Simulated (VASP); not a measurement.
# GaNi (Pm-3m) in VASP: further runs

The runs below take GaNi through single point, with PBE.

Program: VASP 6.6.1. These are calculated values, not measurements. Logs are shortened: lines on timing, memory, paths and dates and some standing lists are left out, and cuts for length are marked.

## 1. Starting point

The structure is cubic, space group Pm-3m (No. 221). The conventional cell has a = 2.886 Å, b = 2.886 Å, c = 2.886 Å, α = 90.00°, β = 90.00°, γ = 90.00°. Around Ga (site symmetry m-3m) lie 8 Ni at 2.50 Å. Around Ni (site symmetry m-3m) lie 8 Ga at 2.50 Å.

## 2. Single point, PBE, collinear spin, ferromagnetic start

Contents of INCAR:

```
ADDGRID  = False        
ALGO     = Normal         # electronic algorithm
EDIFF    = 1E-6           # SCF threshold, eV
ENCUT    = 520            # plane-wave cutoff, eV
GGA      = PE             # functional
ISIF     = 2              # what is computed and relaxed
ISMEAR   = 1              # smearing method
ISPIN    = 2              # spin polarisation
LASPH    = True           # aspherical terms in the spheres
LCHARG   = False          # write CHGCAR
LMAXMIX  = 4              # l up to which the mixer works
LORBIT   = 11             # projections on sites
LREAL    = Auto         
LWAVE    = False          # write WAVECAR
MAGMOM   = 0 1            # initial moments
NELM     = 100            # most SCF steps
PREC     = Accurate       # precision mode
SIGMA    = 0.15           # smearing width, eV
```

Contents of KPOINTS:

```
k-points
0
Gamma
  10 10 10
```

Contents of POSCAR:

```
GaNi
1.0
    2.8860000000      0.0000000000      0.0000000000
    0.0000000000      2.8860000000      0.0000000000
    0.0000000000      0.0000000000      2.8860000000
Ga Ni
1 1
Direct
    0.0000000000      0.0000000000      0.0000000000
    0.5000000000      0.5000000000      0.5000000000
```

Potentials or basis: VASP PAW PBE potentials, release 64 (Ga, Ni).

Run with:

```
$ cat potpaw_PBE.64/Ga/POTCAR potpaw_PBE.64/Ni/POTCAR > POTCAR
$ mpirun -np 1 vasp_std > vasp.out
```

OUTCAR:

```text
EDIFF = 1E-6
   ENCUT = 520
   GGA = PE
   ISIF = 2
   ISMEAR = 1
   ISPIN = 2
   LASPH = True
   LORBIT = 11
   LREAL = Auto
   NELM = 100
   PREC = Accurate

 Found     56 irreducible k-points:

 Following reciprocal coordinates:
            Coordinates               Weight
  0.000000  0.000000  0.000000      1.000000
  0.100000  0.000000  0.000000      6.000000
  0.200000  0.000000  0.000000      6.000000
  0.300000  0.000000  0.000000      6.000000
  0.400000  0.000000  0.000000      6.000000
  0.500000  0.000000  0.000000      3.000000
   k-points           NKPTS =     56   k-points in BZ     NKDIM =     56   number of bands    NBANDS=     11
   number of dos      NEDOS =    301   number of ions     NIONS =      2
   total plane-waves  NPLWV =  13824
   dimension x,y,z NGX =    24 NGY =   24 NGZ =   24
   dimension x,y,z NGXF=    48 NGYF=   48 NGZF=   48
   ions per type =               1   1
   NGX,Y,Z   is equivalent  to a cutoff of  13.83, 13.83, 13.83 a.u.
   NGXF,Y,Z  is equivalent  to a cutoff of  27.65, 27.65, 27.65 a.u.
 SYSTEM =  unknown system
   PREC   = accura    normal or accurate (medium, high low for compatibility)
   ISTART =      0    job   : 0-new  1-cont  2-samecut
   ICHARG =      2    charge: 1-file 2-atom 10-const
   ISPIN  =      2    spin polarized calculation?
   LNONCOLLINEAR =      F non collinear calculations
   LSORBIT =      F    spin-orbit coupling
   LASPH  =      T    aspherical Exc in radial PAW
   ENCUT  =  520.0 eV  38.22 Ry    6.18 a.u.   5.37  5.37  5.37*2*pi/ulx,y,z
   NELM   =    100;   NELMIN=  2; NELMDL= -5     # of ELM steps
   EDIFF  = 0.1E-05   stopping-criterion for ELM
   LREAL  =      T    real-space projection
   EDIFFG = 0.1E-04   stopping-criterion for IOM
   NSW    =      0    number of steps for IOM
   IBRION =     -1    ionic relax: 0-MD 1-quasi-New 2-CG
   NFREE  =      0    steps in history (QN), initial steepest desc. (CG)
   ISIF   =      2    stress and relaxation
   ISYM   =      2    0-nonsym 1-usesym 2-fastsym
   POTIM  = 0.5000    time-step for ionic-motion
   TEBEG  =    0.0;   TEEND  =   0.0 temperature during run
   PSTRESS=    0.0 pullay stress
   NELECT =      13.0000    total number of electrons
   NUPDOWN=      -1.0000    fix difference up-down
   EMIN   =  10.00;   EMAX   =-10.00  energy-range for DOS
   EFERMI =   0.00;   METHOD = LEGACY
   ISMEAR =     1;   SIGMA  =   0.15  broadening in eV -4-tet -1-fermi 0-gaus
   EFERMI_NEDOS =   21; number of points for ismear=-14 and -15
   IALGO  =     38    algorithm
   IMIX   =      4    mixing-type and parameters
     AMIX     =   0.40;   BMIX     =  1.00
     AMIX_MAG =   1.60;   BMIX_MAG =  1.00
  volume/ion in A,a.u.               =      12.02        81.11
  Fermi-wavevector in a.u.,A,eV,Ry     =   1.333807  2.520530 24.205320  1.779041
  Thomas-Fermi vector in A             =   2.462637
   LORBIT       =     11    0 simple, 1 ext, 2 COOP (PROOUT), +10 PAW based schemes
   GGA     = PE    functional components
   LHFCALC =     F    Hartree Fock is set to
   AEXX    =    0.0000 exact exchange contribution
   IVDW    =     0    specifies the selected vdW correction
   LEPSILON=     F    determine dielectric tensor
[... 20 lines left out ...]
  energy without entropy =       -9.13353508  energy(sigma->0) =       -9.13627191

 E-fermi :   7.3704     XC(G=0): -12.3216

 val. band max:        7.3449107164   @ k =   0.5000   0.4000   0.3000
 cond. band min:       7.3876348294   @ k =   0.4000   0.4000   0.2000
 fundamental gap:      0.0427241130
 Fermi energy:         7.3704405870

 spin component 1

 k-point     1 :       0.0000    0.0000    0.0000
  band No.  band energies     occupation
      1      -4.8842      1.00000
      2       4.3596      1.00000
      3       4.3596      1.00000
      4       5.8813      1.00000
      5       5.8813      1.00000
      6       5.8813      1.00000
      7      12.2846      0.00000
      8      12.2846      0.00000
      9      12.2846      0.00000
     10      17.8181      0.00000
     11      17.8181      0.00000
[... 57 lines left out ...]
 k-point     6 :       0.5000    0.0000    0.0000
  band No.  band energies     occupation
      1      -0.8343      1.00000
      2       0.2359      1.00000
      3       4.5763      1.00000
      4       5.0489      1.00000
      5       5.0489      1.00000
      6       5.8892      1.00000
      7       6.6681      1.00000
      8      17.5984      0.00000
      9      17.5984      0.00000
     10      18.7608      0.00000
     11      19.3212      0.00000

 [... further k-points ...]

 spin component 2

 k-point     1 :       0.0000    0.0000    0.0000
  band No.  band energies     occupation
      1      -4.8843      1.00000
      2       4.3596      1.00000
      3       4.3596      1.00000
      4       5.8813      1.00000
      5       5.8813      1.00000
      6       5.8813      1.00000
      7      12.2846      0.00000
      8      12.2846      0.00000
      9      12.2846      0.00000
     10      17.8180      0.00000
     11      17.8180      0.00000
[... 57 lines left out ...]
 k-point     6 :       0.5000    0.0000    0.0000
  band No.  band energies     occupation
      1      -0.8343      1.00000
      2       0.2359      1.00000
      3       4.5763      1.00000
      4       5.0489      1.00000
      5       5.0489      1.00000
      6       5.8892      1.00000
      7       6.6681      1.00000
      8      17.5984      0.00000
      9      17.5984      0.00000
     10      18.7607      0.00000
     11      19.3212      0.00000

 [... further k-points ...]
[... 5 lines left out ...]
  --------------------------------------------------------------------------------------
  -------------------------------------------------------------------------------------
  Total        0.8272804      0.8272804      0.8272804      0.0000000      0.0000000     -0.0000000
  in kB       55.1409627     55.1409627     55.1409627      0.0000000      0.0000000     -0.0000000
  external PRESSURE =      55.1409627 kB  Pullay stress =       0.0000000 kB

 VOLUME and BASIS-vectors are now :
 -----------------------------------------------------------------------------
  energy-cutoff  :      520.00
  volume of cell :       24.04
      direct lattice vectors                 reciprocal lattice vectors
     2.886000000  0.000000000  0.000000000     0.346500347  0.000000000  0.000000000
     0.000000000  2.886000000  0.000000000     0.000000000  0.346500347  0.000000000
     0.000000000  0.000000000  2.886000000     0.000000000  0.000000000  0.346500347

 POSITION                                       TOTAL-FORCE (eV/Angst)
 -----------------------------------------------------------------------------------
      0.00000      0.00000      0.00000         0.000000      0.000000      0.000000
      1.44300      1.44300      1.44300         0.000000      0.000000      0.000000
 -----------------------------------------------------------------------------------
    total drift:                                0.000000      0.000000     -0.000000

  FREE ENERGIE OF THE ION-ELECTRON SYSTEM (eV)
  ---------------------------------------------------
  free  energy   TOTEN  =        -9.1376403203 eV

  energy  without entropy=       -9.1335350797  energy(sigma->0) =       -9.13627191

 total charge

# of ion       s       p       d       tot
------------------------------------------
    1        1.060   1.328   0.211   2.599
    2        0.433   0.469   8.502   9.404
--------------------------------------------------
tot          1.493   1.797   8.713  12.004

 magnetization (x)

# of ion       s       p       d       tot
------------------------------------------
    1        0.000  -0.000  -0.000  -0.000
    2        0.000  -0.000  -0.000  -0.000
--------------------------------------------------
tot          0.000  -0.000  -0.000  -0.000
```

stdout:

```text
POSCAR found type information on POSCAR GaNi
 POSCAR found :  2 types and       2 ions
 scaLAPACK will be used
 -----------------------------------------------------------------------------
|                                                                             |
|                                                                             |
|     You have a (more or less) 'small supercell' and for smaller cells       |
|     it is recommended to use the reciprocal-space projection scheme!        |
|     The real-space optimization is not efficient for small cells and it     |
|     is also less accurate ...                                               |
|     Therefore, set LREAL=.FALSE. in the INCAR file.                         |
|                                                                             |
 -----------------------------------------------------------------------------

 LDA part: xc-table for (Slater+PW92), standard interpolation
 POSCAR, INCAR and KPOINTS ok, starting setup
 FFT: planning ... GRIDC
 FFT: planning ... GRID_SOFT
 FFT: planning ... GRID
 WAVECAR not read
 entering main loop
```

It took 78 s on 1 thread of AMD EPYC 7R43 (Zen 3), shared host; peak memory 0.13 GiB.

These settings aren't checked as converged: the numbers below hold their error.

What came out:

```yaml
Free_energy: -9.1376 eV
Pressure: 5.5 GPa
Band_gap_on_the_k_mesh: none (metal or under the smearing width)
Net_moment: 0.00 μB per cell
Valence_electrons_inside_the_program's_atomic_spheres: Ga 2.60; Ni 9.40
```

## 3. Single point, PBE, collinear spin, ferromagnetic start

Edit INCAR of step 2 so:

```diff
@@ -2,3 +2,3 @@
 ALGO     = Normal         # electronic algorithm
-EDIFF    = 1E-6           # SCF threshold, eV
+EDIFF    = 1E-4           # SCF threshold, eV
 ENCUT    = 520            # plane-wave cutoff, eV
@@ -12,3 +12,3 @@
 LORBIT   = 11             # projections on sites
-LREAL    = Auto         
+LREAL    = False          # projectors in reciprocal space
 LWAVE    = False          # write WAVECAR
```

KPOINTS is that of step 2.

POSCAR is that of step 2.

Potentials or basis: VASP PAW PBE potentials, release 64 (Ga, Ni).

Run with:

```
$ cat potpaw_PBE.64/Ga/POTCAR potpaw_PBE.64/Ni/POTCAR > POTCAR
$ mpirun -np 1 vasp_std > vasp.out
```

Wall time 29 s (1 thread of AMD EPYC 7R43 (Zen 3), shared host); peak memory 0.13 GiB.

These settings aren't checked as converged: the numbers below hold their error.

What came out:

| Item | Value |
| --- | --- |
| Free energy | -9.1377 eV |
| Pressure | 5.6 GPa |
| Band gap on the k mesh | none (metal or under the smearing width) |
| Net moment | 0.01 μB per cell |
| Valence electrons inside the program's atomic spheres | Ga 2.60; Ni 9.40 |
